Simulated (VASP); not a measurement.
# LaCo5 in VASP: single point with r2SCAN

Aim: the single point of LaCo5 with r2SCAN.

Program: VASP 6.6.1. These are calculated values, not measurements. Logs are shortened: lines on timing, memory, paths and dates and some standing lists are left out, and cuts for length are marked.

### 1 The cell of the first run

The typed cell holds 6 atoms: a = 5.119 Å, b = 5.119 Å, c = 3.978 Å, α = 90.00°, β = 90.00°, γ = 60.00°.

### 2 Single point, r2SCAN

Contents of POSCAR:

```
LaCo5
1.0
    2.5596160000      4.4333810000      0.0000000000
   -2.5596160000      4.4333810000      0.0000000000
    0.0000000000      0.0000000000      3.9779500000
Co La
5 1
Direct
    0.3333000000      0.3334000000      0.0000000000
    0.6666000000      0.6667000000      0.0000000000
    0.5000000000      0.5000000000      0.5000000000
    0.5000000000      0.0000000000      0.5000000000
    0.0000000000      0.5000000000      0.5000000000
    0.0000000000      0.0000000000      0.0000000000
```

Contents of INCAR.step1:

```
  ALGO = Normal
  EDIFF = 1E-4
  ENCUT = 520
  GGA = PE
  ISMEAR = -1
  LASPH = True
  LCHARG = False
  LREAL = False
  LWAVE = True
  NBANDS = 37
  NELM = 60
  PREC = Accurate
  SIGMA = 0.1
```

Contents of INCAR.step2:

```
  ALGO = Normal
  EDIFF = 1E-6
  ENCUT = 520
  ISIF = 2
  ISMEAR = -1
  ISTART = 1
  LASPH = True
  LCHARG = True
  LELF = True
  LMIXTAU = True
  LREAL = False
  LVHAR = True
  LWAVE = False
  METAGGA = R2SCAN
  NBANDS = 37
  NELM = 60
  PREC = Accurate
  SIGMA = 0.1
```

Contents of KPOINTS:

```
k-points
0
Gamma
  8 8 9
```

Potentials or basis: VASP PAW PBE potentials, release 64 (Co, La).

Started as:

```bash
cat potpaw_PBE.64/Co/POTCAR potpaw_PBE.64/La/POTCAR > POTCAR
cp INCAR.step1 INCAR
mpirun -np 1 vasp_std > vasp.out
cp INCAR.step2 INCAR
mpirun -np 1 vasp_std > vasp.out
```

OUTCAR:

```text
EDIFF = 1E-6
   ENCUT = 520
   ISIF = 2
   ISMEAR = -1
   ISTART = 1
   LASPH = True
   LREAL = False
   METAGGA = R2SCAN
   NELM = 60
   PREC = Accurate

 ion  position               nearest neighbor table
   1  0.333  0.333  0.000-   3 2.48   3 2.48   5 2.48   5 2.48   4 2.48   4 2.48   2 2.96   6 2.96
                             6 2.96   2 2.96   2 2.96   6 2.96
   2  0.667  0.667  0.000-   3 2.48   3 2.48   4 2.48   4 2.48   5 2.48   5 2.48   1 2.96   6 2.96
                             6 2.96   1 2.96   1 2.96   6 2.96
   3  0.500  0.500  0.500-   1 2.48   2 2.48   1 2.48   2 2.48   4 2.56   5 2.56   4 2.56   5 2.56
                             6 3.24   6 3.24   6 3.24   6 3.24
   4  0.500  0.000  0.500-   2 2.48   2 2.48   1 2.48   1 2.48   3 2.56   3 2.56   5 2.56   5 2.56
                             6 3.24   6 3.24   6 3.24   6 3.24
   5  0.000  0.500  0.500-   1 2.48   1 2.48   2 2.48   2 2.48   3 2.56   3 2.56   4 2.56   4 2.56
                             6 3.24   6 3.24   6 3.24   6 3.24
   6  0.000  0.000  0.000-   2 2.96   1 2.96   2 2.96   1 2.96   2 2.96   1 2.96   4 3.24   5 3.24
                             4 3.24   5 3.24   5 3.24   5 3.24   4 3.24   4 3.24   3 3.24   3 3.24

  LATTYP: Found a hexagonal cell.
 ALAT       =     5.1192285707
 C/A-ratio  =     0.7770604389

  Lattice vectors:

 A1 = (   2.5596160000,  -4.4333810000,   0.0000000000)
 A2 = (   2.5596160000,   4.4333810000,   0.0000000000)
 A3 = (   0.0000000000,   0.0000000000,   3.9779500000)

Analysis of symmetry for initial positions (statically):
=====================================================================
 Subroutine PRICEL returns:
 Original cell was already a primitive cell.

 Routine SETGRP: Setting up the symmetry group for a
 hexagonal supercell.

 Subroutine GETGRP returns: Found  4 space group operations
 (whereof  4 operations were pure point group operations)
 out of a pool of 24 trial point group operations.

The static configuration has the point symmetry C_2v.

Analysis of symmetry for dynamics (positions and initial velocities):
=====================================================================
 Subroutine PRICEL returns:
 Original cell was already a primitive cell.

 Routine SETGRP: Setting up the symmetry group for a
 hexagonal supercell.

 Subroutine GETGRP returns: Found  4 space group operations
 (whereof  4 operations were pure point group operations)
 out of a pool of 24 trial point group operations.

The dynamic configuration has the point symmetry C_2v.

 Subroutine INISYM returns: Found  4 space group operations
 (whereof  4 operations are pure point group operations),
 and found     1 'primitive' translations

----------------------------------------------------------------------------------------

                                     Primitive cell

  volume of cell :      90.2816

  direct lattice vectors                    reciprocal lattice vectors
     2.559616000  4.433381000  0.000000000     0.195341801  0.112780742  0.000000000
    -2.559616000  4.433381000  0.000000000    -0.195341801  0.112780742  0.000000000
     0.000000000  0.000000000  3.977950000     0.000000000  0.000000000  0.251385764

  length of vectors
     5.119228571  5.119228571  3.977950000     0.225561333  0.225561333  0.251385764

  position of ions in fractional coordinates (direct lattice)
     0.333300000  0.333400000  0.000000000
     0.666600000  0.666700000  0.000000000
     0.500000000  0.500000000  0.500000000
     0.500000000  0.000000000  0.500000000
     0.000000000  0.500000000  0.500000000
     0.000000000  0.000000000  0.000000000

  ion indices of the primitive-cell ions
   primitive index   ion index
                 1           1
                 2           2
                 3           3
                 4           4
                 5           5
                 6           6

----------------------------------------------------------------------------------------

 KPOINTS: k-points

Automatic generation of k-mesh.
 Grid dimensions read from file:
 generate k-points for:    8    8    9

 Generating k-lattice:

  Cartesian coordinates                     Fractional coordinates (reciprocal lattice)
     0.024417725  0.014097593  0.000000000     0.125000000  0.000000000  0.000000000
    -0.024417725  0.014097593  0.000000000     0.000000000  0.125000000  0.000000000
     0.000000000  0.000000000  0.027931752     0.000000000  0.000000000  0.111111111

  Length of vectors
     0.028195167  0.028195167  0.027931752

  Shift w.r.t. Gamma in fractional coordinates (k-lattice)
     0.000000000  0.000000000  0.000000000

 Subroutine IBZKPT returns following result:
 ===========================================

 Found    105 irreducible k-points:

 Following reciprocal coordinates:
            Coordinates               Weight
  0.000000  0.000000  0.000000      1.000000
  0.125000 -0.000000  0.000000      4.000000
  0.125000  0.125000  0.000000      2.000000
  0.250000 -0.000000  0.000000      4.000000
  0.250000  0.250000  0.000000      2.000000
  0.375000 -0.000000  0.000000      4.000000
[... 16 lines left out ...]
  0.125000 -0.000000  0.111111      8.000000
  0.125000  0.125000  0.111111      4.000000
 [... further k-points ...]
   k-points           NKPTS =    105   k-points in BZ     NKDIM =    105   number of bands    NBANDS=     37
   number of dos      NEDOS =    301   number of ions     NIONS =      6
   total plane-waves  NPLWV =  48000
   dimension x,y,z NGX =    40 NGY =   40 NGZ =   30
   dimension x,y,z NGXF=    80 NGYF=   80 NGZF=   60
   ions per type =               5   1
   NGX,Y,Z   is equivalent  to a cutoff of  12.99, 12.99, 12.54 a.u.
   NGXF,Y,Z  is equivalent  to a cutoff of  25.98, 25.98, 25.08 a.u.
 SYSTEM =  unknown system
   PREC   = accura    normal or accurate (medium, high low for compatibility)
   ISTART =      1    job   : 0-new  1-cont  2-samecut
   ICHARG =      0    charge: 1-file 2-atom 10-const
   ISPIN  =      1    spin polarized calculation?
   LNONCOLLINEAR =      F non collinear calculations
   LSORBIT =      F    spin-orbit coupling
   LASPH  =      T    aspherical Exc in radial PAW
   ENCUT  =  520.0 eV  38.22 Ry    6.18 a.u.   9.52  9.52  7.40*2*pi/ulx,y,z
   NELM   =     60;   NELMIN=  2; NELMDL=  0     # of ELM steps
   EDIFF  = 0.1E-05   stopping-criterion for ELM
   LREAL  =      F    real-space projection
   EDIFFG = 0.1E-04   stopping-criterion for IOM
   NSW    =      0    number of steps for IOM
   IBRION =     -1    ionic relax: 0-MD 1-quasi-New 2-CG
   NFREE  =      0    steps in history (QN), initial steepest desc. (CG)
   ISIF   =      2    stress and relaxation
   ISYM   =      2    0-nonsym 1-usesym 2-fastsym
   POTIM  = 0.5000    time-step for ionic-motion
   TEBEG  =    0.0;   TEEND  =   0.0 temperature during run
   PSTRESS=    0.0 pullay stress
   NELECT =      56.0000    total number of electrons
   NUPDOWN=      -1.0000    fix difference up-down
   EMIN   =  10.00;   EMAX   =-10.00  energy-range for DOS
   EFERMI =   0.00;   METHOD = LEGACY
   ISMEAR =    -1;   SIGMA  =   0.10  broadening in eV -4-tet -1-fermi 0-gaus
   EFERMI_NEDOS =   21; number of points for ismear=-14 and -15
   IALGO  =     38    algorithm
   IMIX   =      4    mixing-type and parameters
     AMIX     =   0.40;   BMIX     =  1.00
     AMIX_MAG =   1.60;   BMIX_MAG =  1.00
  volume/ion in A,a.u.               =      15.05       101.54
  Fermi-wavevector in a.u.,A,eV,Ry     =   1.396168  2.638376 26.521646  1.949286
  Thomas-Fermi vector in A             =   2.519549
   LORBIT       =      0    0 simple, 1 ext, 2 COOP (PROOUT), +10 PAW based schemes
   METAGGA = R2SCAN    functional components
   LHFCALC =     F    Hartree Fock is set to
   AEXX    =    0.0000 exact exchange contribution
   IVDW    =     0    specifies the selected vdW correction
   LEPSILON=     F    determine dielectric tensor
   LRPA    =     F    only Hartree local field effects (RPA)
 non-spin polarized calculation
  energy-cutoff  :      520.00
  volume of cell :       90.28
 maximum number of plane-waves:      2468
 NGX is ok and might be reduce to    40
   NGX = 19   NGY = 19   NGZ = 15

 number of electron      55.9999969 magnetization

 Free energy of the ion-electron system (eV)
  ---------------------------------------------------
  ext. energy  EPLUGINS =         0.00000000
  ---------------------------------------------------
  free energy    TOTEN  =       -93.46845575 eV

  energy without entropy =      -93.00544214  energy(sigma->0) =      -93.23694894

 E-fermi :   8.7462     XC(G=0): -12.9041

 val. band max:        8.7401546281   @ k =  -0.1250   0.2500   0.2222
 cond. band min:       8.7530616972   @ k =   0.3750  -0.0000   0.1111
 fundamental gap:      0.0129070691
 Fermi energy:         8.7462344524

 k-point     1 :       0.0000    0.0000    0.0000
  band No.  band energies     occupation
      1     -23.9845      2.00000
      2      -7.4506      2.00000
      3      -7.4505      2.00000
      4      -7.1564      2.00000
      5       1.5525      2.00000
      6       4.9761      2.00000
[... 29 lines left out ...]
     36      11.3829      0.00000
     37      11.3831      0.00000

 k-point     2 :       0.1250   -0.0000    0.0000
  band No.  band energies     occupation
      1     -23.9836      2.00000
      2      -7.4719      2.00000
      3      -7.4534      2.00000
      4      -7.1570      2.00000
      5       1.7195      2.00000
      6       5.0530      2.00000
[... 29 lines left out ...]
     36      11.5129      0.00000
     37      11.7753      0.00000
[... 838 lines left out ...]
     36      11.3178      0.00000
     37      11.9049      0.00000

 k-point    24 :       0.1250    0.1250    0.1111
  band No.  band energies     occupation
      1     -23.9794      2.00000
      2      -7.4654      2.00000
      3      -7.4476      2.00000
      4      -7.2217      2.00000
      5       1.8661      2.00000
      6       5.0821      2.00000
[... 29 lines left out ...]
     36      11.3178      0.00000
     37      11.9049      0.00000

 [... further k-points ...]

------------------------ aborting loop because EDIFF is reached ----------------------------------------

  FORCE on cell =-STRESS in cart. coord.  units (eV):
  Direction    XX          YY          ZZ          XY          YZ          ZX
  --------------------------------------------------------------------------------------
  -------------------------------------------------------------------------------------
  Total       -7.7940561     -7.7954170     -8.0324425      0.0000000      0.0000000      0.0000000
  in kB     -138.3167966   -138.3409473   -142.5473081      0.0000000      0.0000000      0.0000000
  external PRESSURE =    -139.7350173 kB  Pullay stress =       0.0000000 kB

 VOLUME and BASIS-vectors are now :
 -----------------------------------------------------------------------------
  energy-cutoff  :      520.00
  volume of cell :       90.28
      direct lattice vectors                 reciprocal lattice vectors
     2.559616000  4.433381000  0.000000000     0.195341801  0.112780742  0.000000000
    -2.559616000  4.433381000  0.000000000    -0.195341801  0.112780742  0.000000000
     0.000000000  0.000000000  3.977950000     0.000000000  0.000000000  0.251385764

 POSITION                                       TOTAL-FORCE (eV/Angst)
 -----------------------------------------------------------------------------------
     -0.00026      2.95574      0.00000         0.000704     -0.000012      0.000000
     -0.00026      5.91103      0.00000         0.000704      0.000012      0.000000
      0.00000      4.43338      1.98897        -0.000169      0.000000      0.000000
      1.27981      2.21669      1.98897        -0.000199      0.000018      0.000000
     -1.27981      2.21669      1.98897        -0.000199     -0.000018      0.000000
      0.00000      0.00000      0.00000        -0.000843      0.000000      0.000000
 -----------------------------------------------------------------------------------
    total drift:                                0.000008      0.000000     -0.000000

  FREE ENERGIE OF THE ION-ELECTRON SYSTEM (eV)
  ---------------------------------------------------
  free  energy   TOTEN  =       -93.4684557492 eV

  energy  without entropy=      -93.0054421390  energy(sigma->0) =      -93.23694894
```

Run time: 31 min. Hardware: 1 thread of Intel Xeon 8259CL, shared host; peak memory 0.46 GiB.

What came out:

```
Free energy            : -93.4685 eV
Pressure               : -14.0 GPa
Band gap on the k mesh : zero (bands 28 and 29 overlap by 0.94 eV)
```

Stress tensor (GPa, compression positive):
```
-13.83   0.00   0.00
  0.00 -13.83   0.00
  0.00   0.00 -14.25
```

Caveat: the cell stands under tension; the PAW data sets were made with another functional, which shifts forces and pressure a little; spin-orbit coupling is left out, which moves the levels of the heavy elements; the run has no spin polarisation. Spin polarisation is off, so any magnetic state and its effect on volume and gap are missing.
